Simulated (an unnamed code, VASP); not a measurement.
# Cross-check of Al2O3 (glassy Al2O3) between VASP and the unnamed code

Wanted: the spread between two codes on one cell, functional and k mesh. The cell is taken from a series of runs on this material, whose earlier steps may have relaxed, scaled, displaced or heated it; both programs get it as it stands.

Method: plane waves, with VASP 6.6.1 beside it; PBE, in the unnamed code.

### Step 1. Starting point

The cell holds 200 atoms: 80 Al and 120 O. Its edges and angles: a = 13.046 Å, b = 13.046 Å, c = 13.046 Å, α = 90.0°, β = 90.0°, γ = 90.0°. As first built, before any earlier steps moved the atoms or strained the cell (in the runner's words): 200 atoms (80 Al, 120 O) placed at random at 3.05 g/cm^3, melted at 4500 K for 20 ps at fixed volume with the Morse and Coulomb pair potential with partial charges (Pedone, Malavasi, Menziani, Cormack and Segre, J. Phys. Chem. B 110, 11780 (2006)). Quenched from 4500 K to 300 K at 20 K/ps and fixed volume, held 5 ps. The density is a measured one.

### Step 2. The unnamed code: single point, PBE

The unnamed code runs on its default PAW (the set named soft_2) files.

With cell and atoms fixed, the geometry can't cause a difference; cores, projectors, grids and the points listed under the comparison can.

input.yaml reads:

```yaml
crystal:
  lattice:
    - [13.0461, 0.0, 0.0]
    - [0.0, 13.0461, 0.0]
    - [0.0, 0.0, 13.0461]
  atoms:
    - { symbol: Al, position: [0.13178, 0.64819, 0.49502] }
    - { symbol: Al, position: [0.38973, 0.05416, 0.30315] }
    - { symbol: Al, position: [0.76403, 0.15694, 0.74423] }
    - { symbol: Al, position: [0.45055, 0.57272, 0.71781] }
    - { symbol: Al, position: [0.92591, 0.59948, 0.43795] }
    - { symbol: Al, position: [0.0909, 0.23866, 0.38181] }
    - { symbol: Al, position: [0.38892, 0.89259, 0.49808] }
    - { symbol: Al, position: [0.94143, 0.85948, 0.7296] }
    - { symbol: Al, position: [0.23891, 0.1348, 0.96331] }
    - { symbol: Al, position: [0.22402, 0.4489, 0.41356] }
    - { symbol: Al, position: [0.62976, 0.78347, 0.18979] }
    - { symbol: Al, position: [0.53203, 0.75799, 0.54566] }
    - { symbol: Al, position: [0.26723, 0.43428, 0.64911] }
    - { symbol: Al, position: [0.94528, 0.20141, 0.98795] }
    - { symbol: Al, position: [0.45734, 0.89334, 0.12834] }
    - { symbol: Al, position: [0.87638, 0.10155, 0.17708] }
    - { symbol: Al, position: [0.67796, 0.5405, 0.77379] }
    - { symbol: Al, position: [0.50083, 0.61778, 0.10772] }
    - { symbol: Al, position: [0.80727, 0.37267, 0.87108] }
    - { symbol: Al, position: [0.34485, 0.29658, 0.23837] }
    - { symbol: Al, position: [0.82718, 0.49695, 0.25104] }
    - { symbol: Al, position: [0.4835, 0.6933, 0.31859] }
    - { symbol: Al, position: [0.85705, 0.71745, 0.23145] }
    - { symbol: Al, position: [0.4833, 0.18451, 0.58225] }
    - { symbol: Al, position: [0.09118, 0.62526, 0.7251] }
    - { symbol: Al, position: [0.85087, 0.57276, 0.03692] }
    - { symbol: Al, position: [0.74496, 0.75728, 0.64439] }
    - { symbol: Al, position: [0.16204, 0.87704, 0.43976] }
    - { symbol: Al, position: [0.84573, 0.53456, 0.66269] }
    - { symbol: Al, position: [0.23801, 0.66908, 0.30916] }
[... 164 atom lines left out ...]
    - { symbol: O, position: [0.44955, 0.29892, 0.13895] }
    - { symbol: O, position: [0.66107, 0.36521, 0.88589] }
    - { symbol: O, position: [0.63766, 0.58547, 0.89428] }
    - { symbol: O, position: [0.3999, 0.47991, 0.62146] }
    - { symbol: O, position: [0.844, 0.261, 0.78622] }
    - { symbol: O, position: [0.08873, 0.05619, 0.46019] }
kpoints:
  mp_grid: { grid: [1, 1, 1] }
hamiltonian:
  xc: pbe
scf:
  occupations: { method: fixed }
output:
  forces: true
  stress: true
  populations: true
  dos:
    method: { smearing: { sigma: 0.08 } }
    de: 0.1
    projected: { site_lists: { Al: [Al], O: [O] } }
  eigenvalues: true
  write_density: true
  write_potential: true
  volumetric_format: npy
```

Command:

```console
$ dft run input.yaml --threads 4 --pin off --max-ram 8192MiB --backend cpu --events-out ev --progress --plain --runs-dir out
```

Numbers of over 12 decimals in the logs are rounded to 6 here.

Log:

```text
Engine: dft, aarch64-unknown-linux-gnu
Pseudopotentials: kind: paw
Pseudopotential: Al, paw, valence charge 3, recommended cutoff 420 eV (normal), Al.paw
Pseudopotential: O, paw, valence charge 6, recommended cutoff 420 eV (normal), O.paw
Functional definition: PBE
  parameter kappa = 0.804
  parameter beta = 0.066725
  exchange = pbe_x(kappa = kappa, mu = beta*pi^2/3)
  correlation = pbe_c(beta = beta)
Crystal: 200 atoms, lattice volume = 2220.456 Å³
Basis set: ecut = 420 eV, 43507 PW (Γ), exchange–correlation on 180×180×180 points (8 copies of the dense FFT grid, shifted against one another)
Bands: 680, of which v1, the nominal top of the filled ones, is band 480 counted from 1 (479 counted from 0)
Symmetry: 1 space group operations
Space group: P1 (ITA 1), of the structure as read, at distance tolerance 1.3e-4 Å
k-points: 1
Non-local potential: Al, projectors of the file, l = 0: 2, l = 1: 2, l = 2: 1
Non-local potential: O, projectors of the file, l = 0: 2, l = 1: 2, l = 2: 1
PAW form: soft (Blöchl's): semilocal exchange-correlation on the pseudo side does not see the compensation charge
PAW one-centre angular grid: Al, 110 points (default); XC on 64 Gauss nodes
PAW one-centre angular grid: O, 110 points (default); XC on 64 Gauss nodes
Initial density: superposition of atomic densities (neutral atoms: chi_scale 0, normalization atom), corrected by the library's trained network
Initial wavefunctions: pseudopotential atomic-orbital guess
Functional: x = pbe(κ = 0.804, μ = 0.219515), c = pbe(β = 0.066725)
SCF iter   1: F=—  HF=-111364.268827 eV  |F-HF|=—  |Δ(HF+E_count)|=         —  Δρ=2.37e-3  dr2=2.09e-1  ethr=1.77e-3  ⟨swp⟩=5.0  Hψ=2423  notcnv=0  defer=196
preconditioner: auto → Resta (q_TF=auto, 2.372 Å⁻¹)  ε∞=3.5  [insulator: Δε(μ)=3.216 eV  Ē_g=15.557 eV  n_scr=484 (ndim 8)  ℏωp=24.4 eV  f_vac=0.035  ε∞_Penn≈3.5]
SCF iter   2: F=—  HF=-111364.253690 eV  |F-HF|=—  |Δ(HF+E_count)|=   1.51e-2  Δρ=1.30e-3  dr2=4.99e-2  ethr=2.18e-5  ⟨swp⟩=2.0  Hψ=1264  notcnv=0  defer=198
SCF iter   3: F=—  HF=-111364.256067 eV  |F-HF|=—  |Δ(HF+E_count)|=   2.38e-3  Δρ=5.78e-4  dr2=1.27e-2  ethr=5.20e-6  ⟨swp⟩=3.0  Hψ=857  notcnv=0  defer=198
SCF iter   4: F=—  HF=-111364.255328 eV  |F-HF|=—  |Δ(HF+E_count)|=   7.39e-4  Δρ=1.77e-4  dr2=6.97e-4  ethr=1.32e-6  ⟨swp⟩=3.0  Hψ=878  notcnv=0  defer=198
SCF iter   5: F=—  HF=-111364.255556 eV  |F-HF|=—  |Δ(HF+E_count)|=   2.28e-4  Δρ=1.22e-4  dr2=2.55e-4  ethr=7.26e-8  ⟨swp⟩=2.0  Hψ=902  notcnv=0  defer=198
SCF iter   6: F=—  HF=-111364.255509 eV  |F-HF|=—  |Δ(HF+E_count)|=   4.72e-5  Δρ=2.51e-5  dr2=1.42e-5  ethr=2.66e-8  ⟨swp⟩=2.0  Hψ=880  notcnv=0  defer=193
SCF iter   7: F=—  HF=-111364.255130 eV  |F-HF|=—  |Δ(HF+E_count)|=   3.79e-4  Δρ=1.17e-5  dr2=2.52e-6  ethr=1.48e-9  ⟨swp⟩=2.0  Hψ=1160  notcnv=0  defer=193
SCF iter   8: F=—  HF=-111364.255132 eV  |F-HF|=—  |Δ(HF+E_count)|=   1.94e-6  Δρ=8.19e-6  dr2=1.18e-6  ethr=2.63e-10  ⟨swp⟩=2.0  Hψ=967  notcnv=0  defer=193
SCF iter   9: F=-111364.255132 eV  HF=-111364.255132 eV  |F-HF|=1.38e-8  |Δ(HF+E_count)|=   2.56e-8  Δρ=1.75e-6  dr2=5.54e-8  ethr=1.04e-11  ⟨swp⟩=22.0  Hψ=6340  notcnv=0
SCF 1 converged in 9 iterations: F = -111364.255132 eV  dr2 = 5.54e-8
  greatest PAW one-centre occupation: 0.863 electrons in one spin orbital (limit 2), on the O atom at site 131 (counted from 0), in its partial waves of l = 0
SCF converged after 9 iterations
Free energy (F): -111364.255132 eV
Harris-Foulkes:  -111364.255132 eV  (|F-HF|=1.38e-8)
Internal energy: -111364.255132 eV  (E = F + TS)
E sigma→0 (E₀):  -111364.255132 eV
Fermi energy:    5.496196 eV
--- Per-component energies (eV) ---
  E_band       = -1562.533072
  E_kinetic    = 23394.447577
  E_local      = -51482.341422  (includes V_loc(G=0)·N_el)
  E_nonlocal   = 6519.852675
  E_hartree    = 19232.345141
  E_xc         = -12169.709269
  E_vxc        = -13794.946678  (∫ρ·V_xc dr)
  E_paw        = -56434.985562  (= ΣΔE_a)
  E_vpaw       = -4664.521852  (= ΣTr[D̂ρ^β])
  E_aug_tail   = 0.301705  (compensation charges beyond the density's cutoff)
  E_ewald      = -40424.165976
  E_smearing   = -0.000000  (= −TS)
  E_closure    = 0.000000  (closes the sum)
  Σ components = -111364.255132   (vs F -111364.255132, Δ=0.00e0)
--- Forces (eV/Å), atoms counted from 1 ---
  atom   1  Al     0.03895405    -0.01878854    -0.00168662
  atom   2  Al    -0.00431278     0.00907726     0.00101377
  atom   3  Al     0.00427519     0.00001415    -0.00548931
  atom   4  Al    -0.00994602     0.01157907    -0.01650261
  atom   5  Al    -0.00583025    -0.00320792    -0.01584027
  atom   6  Al     0.01430611     0.00055909     0.00199915
  atom   7  Al     0.00163064    -0.00323458    -0.01551030
  atom   8  Al     0.01057154    -0.00649100     0.00685140
  atom   9  Al    -0.00327679     0.01427055     0.00289229
  atom  10  Al     0.00305275     0.00103493     0.00102682
[...]
--- Löwdin populations: 200 sites ---
  site symbol       q [e]
     0     Al      1.6734
     1     Al      1.6514
     2     Al      1.6363
     3     Al      1.6273
     4     Al      1.6794
     5     Al      1.6145
     6     Al      1.6726
     7     Al      1.6311
     8     Al      1.6220
     9     Al      1.6718
    10     Al      1.6714
    11     Al      1.6285
    12     Al      1.6161
    13     Al      1.6856
    14     Al      1.6651
    15     Al      1.6600
    16     Al      1.6185
    17     Al      1.6255
    18     Al      1.6495
    19     Al      1.6261
    20     Al      1.6284
    21     Al      1.7168
    22     Al      1.6459
    23     Al      1.6736
[...]
192      O      6.8367
   193      O      6.8380
   194      O      6.8368
   195      O      6.8249
   196      O      6.8345
   197      O      6.8083
   198      O      6.8317
   199      O      6.8226
  spilling = 0.008330 (of n_electrons = 960.000000)
```

The job ended after 86 s (4 threads of Arm Neoverse V2, shared host; peak memory 3.6 GiB).

In the SCF lines HF is the Harris–Foulkes energy and dr2 the Hartree energy of the density residual, in eV; the loop may stop once dr2 is under the threshold and the program's other checks hold. Hψ counts applications of the Hamiltonian.

### Step 3. VASP: single point, PBE

The same cell, functional and mesh now go to VASP, with its own data sets.

Lines of VASP's logs that name or quote its potential files are left out.

INCAR reads:

```
SYSTEM = Al2O3
PREC = Accurate
ENCUT = 600
EDIFF = 1E-06
NELM = 120
ISMEAR = 0
SIGMA = 0.01
LREAL = Auto
ALGO = Normal
GGA = PE
NBANDS = 620
LORBIT = 11
LWAVE = .FALSE.
LCHARG = .FALSE.
ISIF = 2
LASPH = .TRUE.
GGA_COMPAT = .FALSE.
EFERMI = MIDGAP
```

POSCAR reads:

```
Al2O3
1.0
   13.0461000000      0.0000000000      0.0000000000
    0.0000000000     13.0461000000      0.0000000000
    0.0000000000      0.0000000000     13.0461000000
Al O
80 120
Direct
    0.1317800000      0.6481900000      0.4950200000
    0.3897300000      0.0541600000      0.3031500000
    0.7640300000      0.1569400000      0.7442300000
    0.4505500000      0.5727200000      0.7178100000
    0.9259100000      0.5994800000      0.4379500000
    0.0909000000      0.2386600000      0.3818100000
    0.3889200000      0.8925900000      0.4980800000
    0.9414300000      0.8594800000      0.7296000000
    0.2389100000      0.1348000000      0.9633100000
    0.2240200000      0.4489000000      0.4135600000
    0.6297600000      0.7834700000      0.1897900000
    0.5320300000      0.7579900000      0.5456600000
    0.2672300000      0.4342800000      0.6491100000
    0.9452800000      0.2014100000      0.9879500000
    0.4573400000      0.8933400000      0.1283400000
    0.8763800000      0.1015500000      0.1770800000
    0.6779600000      0.5405000000      0.7737900000
    0.5008300000      0.6177800000      0.1077200000
    0.8072700000      0.3726700000      0.8710800000
    0.3448500000      0.2965800000      0.2383700000
    0.8271800000      0.4969500000      0.2510400000
    0.4835000000      0.6933000000      0.3185900000
    0.8570500000      0.7174500000      0.2314500000
    0.4833000000      0.1845100000      0.5822500000
    0.0911800000      0.6252600000      0.7251000000
    0.8508700000      0.5727600000      0.0369200000
    0.7449600000      0.7572800000      0.6443900000
    0.1620400000      0.8770400000      0.4397600000
    0.8457300000      0.5345600000      0.6626900000
    0.2380100000      0.6690800000      0.3091600000
[... 164 atom lines left out ...]
    0.4495500000      0.2989200000      0.1389500000
    0.6610700000      0.3652100000      0.8858900000
    0.6376600000      0.5854700000      0.8942800000
    0.3999000000      0.4799100000      0.6214600000
    0.8440000000      0.2610000000      0.7862200000
    0.0887300000      0.0561900000      0.4601900000
```

KPOINTS reads:

```
Automatic mesh
0
Gamma
1 1 1
0 0 0
```

The projector-augmented-wave data sets are Al and O (PBE family, release 64).

Command:

```console
$ export OMP_NUM_THREADS=3
$ mpirun -np 1 vasp_gam
```

Log:

```text
[banner, memory and clock lines left out]
running    1 mpi-ranks, on    1 nodes
[...]
Offloading initialized ...    1 GPUs detected
[...]
LDA part: xc-table for (Slater+PW92), standard interpolation
 POSCAR, INCAR and KPOINTS ok, starting setup
[...]
entering main loop
       N       E                     dE             d eps       ncg     rms          rms(c)
DAV:   1     0.879961563687E+04    0.87996E+04   -0.60752E+05  1256   0.171E+03
DAV:   2    -0.875034453093E+03   -0.96747E+04   -0.93105E+04  1548   0.380E+02
DAV:   3    -0.166466116692E+04   -0.78963E+03   -0.78355E+03  1464   0.112E+02
DAV:   4    -0.167967895625E+04   -0.15018E+02   -0.14956E+02  1448   0.170E+01
[...]
DAV:  17    -0.146854846762E+04    0.19686E-05   -0.59751E-05  1448   0.129E-02    0.101E-02
DAV:  18    -0.146854846705E+04    0.56122E-06   -0.12290E-05  1456   0.674E-03    0.619E-03
DAV:  19    -0.146854846693E+04    0.12584E-06   -0.55033E-06  1448   0.479E-03
   1 F= -.14685485E+04 E0= -.14685485E+04  d E =0.000000E+00
```

From OUTCAR (step 3):

```text
  FREE ENERGIE OF THE ION-ELECTRON SYSTEM (eV)
  ---------------------------------------------------
  free  energy   TOTEN  =     -1468.5484669285 eV

  energy  without entropy=    -1468.5484669285  energy(sigma->0) =    -1468.54846693
```

The run ends at a pressure of 0.04 GPa, with forces up to 0.062 eV/Å.

### Step 4. Comparison

Known differences besides the potentials themselves: fixed occupations in the unnamed code, narrow Gaussian smearing in VASP; the cutoff is 420 eV in the unnamed code and 600 eV in VASP (PREC = Accurate, projectors in real space). Total energies have different zeros and are not compared.

Both answers:

```csv
quantity,unnamed code,VASP,difference
pressure (GPa),0.37,0.04,+0.33
gap on the k mesh (eV),3.084,3.066,+0.018
```

The largest component of a force difference here is 43 meV/Å. A gap on the mesh is an upper bound, since the band edges may lie between its points.

### Step 5. Outcome

| Item | Value |
| --- | --- |
| difference in gap on the k mesh (single point, PBE) | 0.018 eV |
| r.m.s. force difference (single point, PBE) | 8.4 meV/Å |

The r.m.s. force difference is 8.4 meV/Å (single point, PBE), within the 12 meV/Å picked in this series as the mark of a large difference. Such differences can come from data sets, numerical settings and the points named under the comparisons, not from the functional's error against experiment.

[Lines on the potential files, build, host, timing and source positions are cut from VASP's logs without a mark.]

[Logs are printed without paths, hosts, clocks, repeated set-up lines and the standing remarks that a program may print on its own settings, such as how far it seeks lower states.]

[Hosts, paths, dates, database ids (printed as entryN), source tags and the programs' standing remarks are cut or masked in the printed files.]

[VASP runs that did not converge can be left out without a line of their own.]
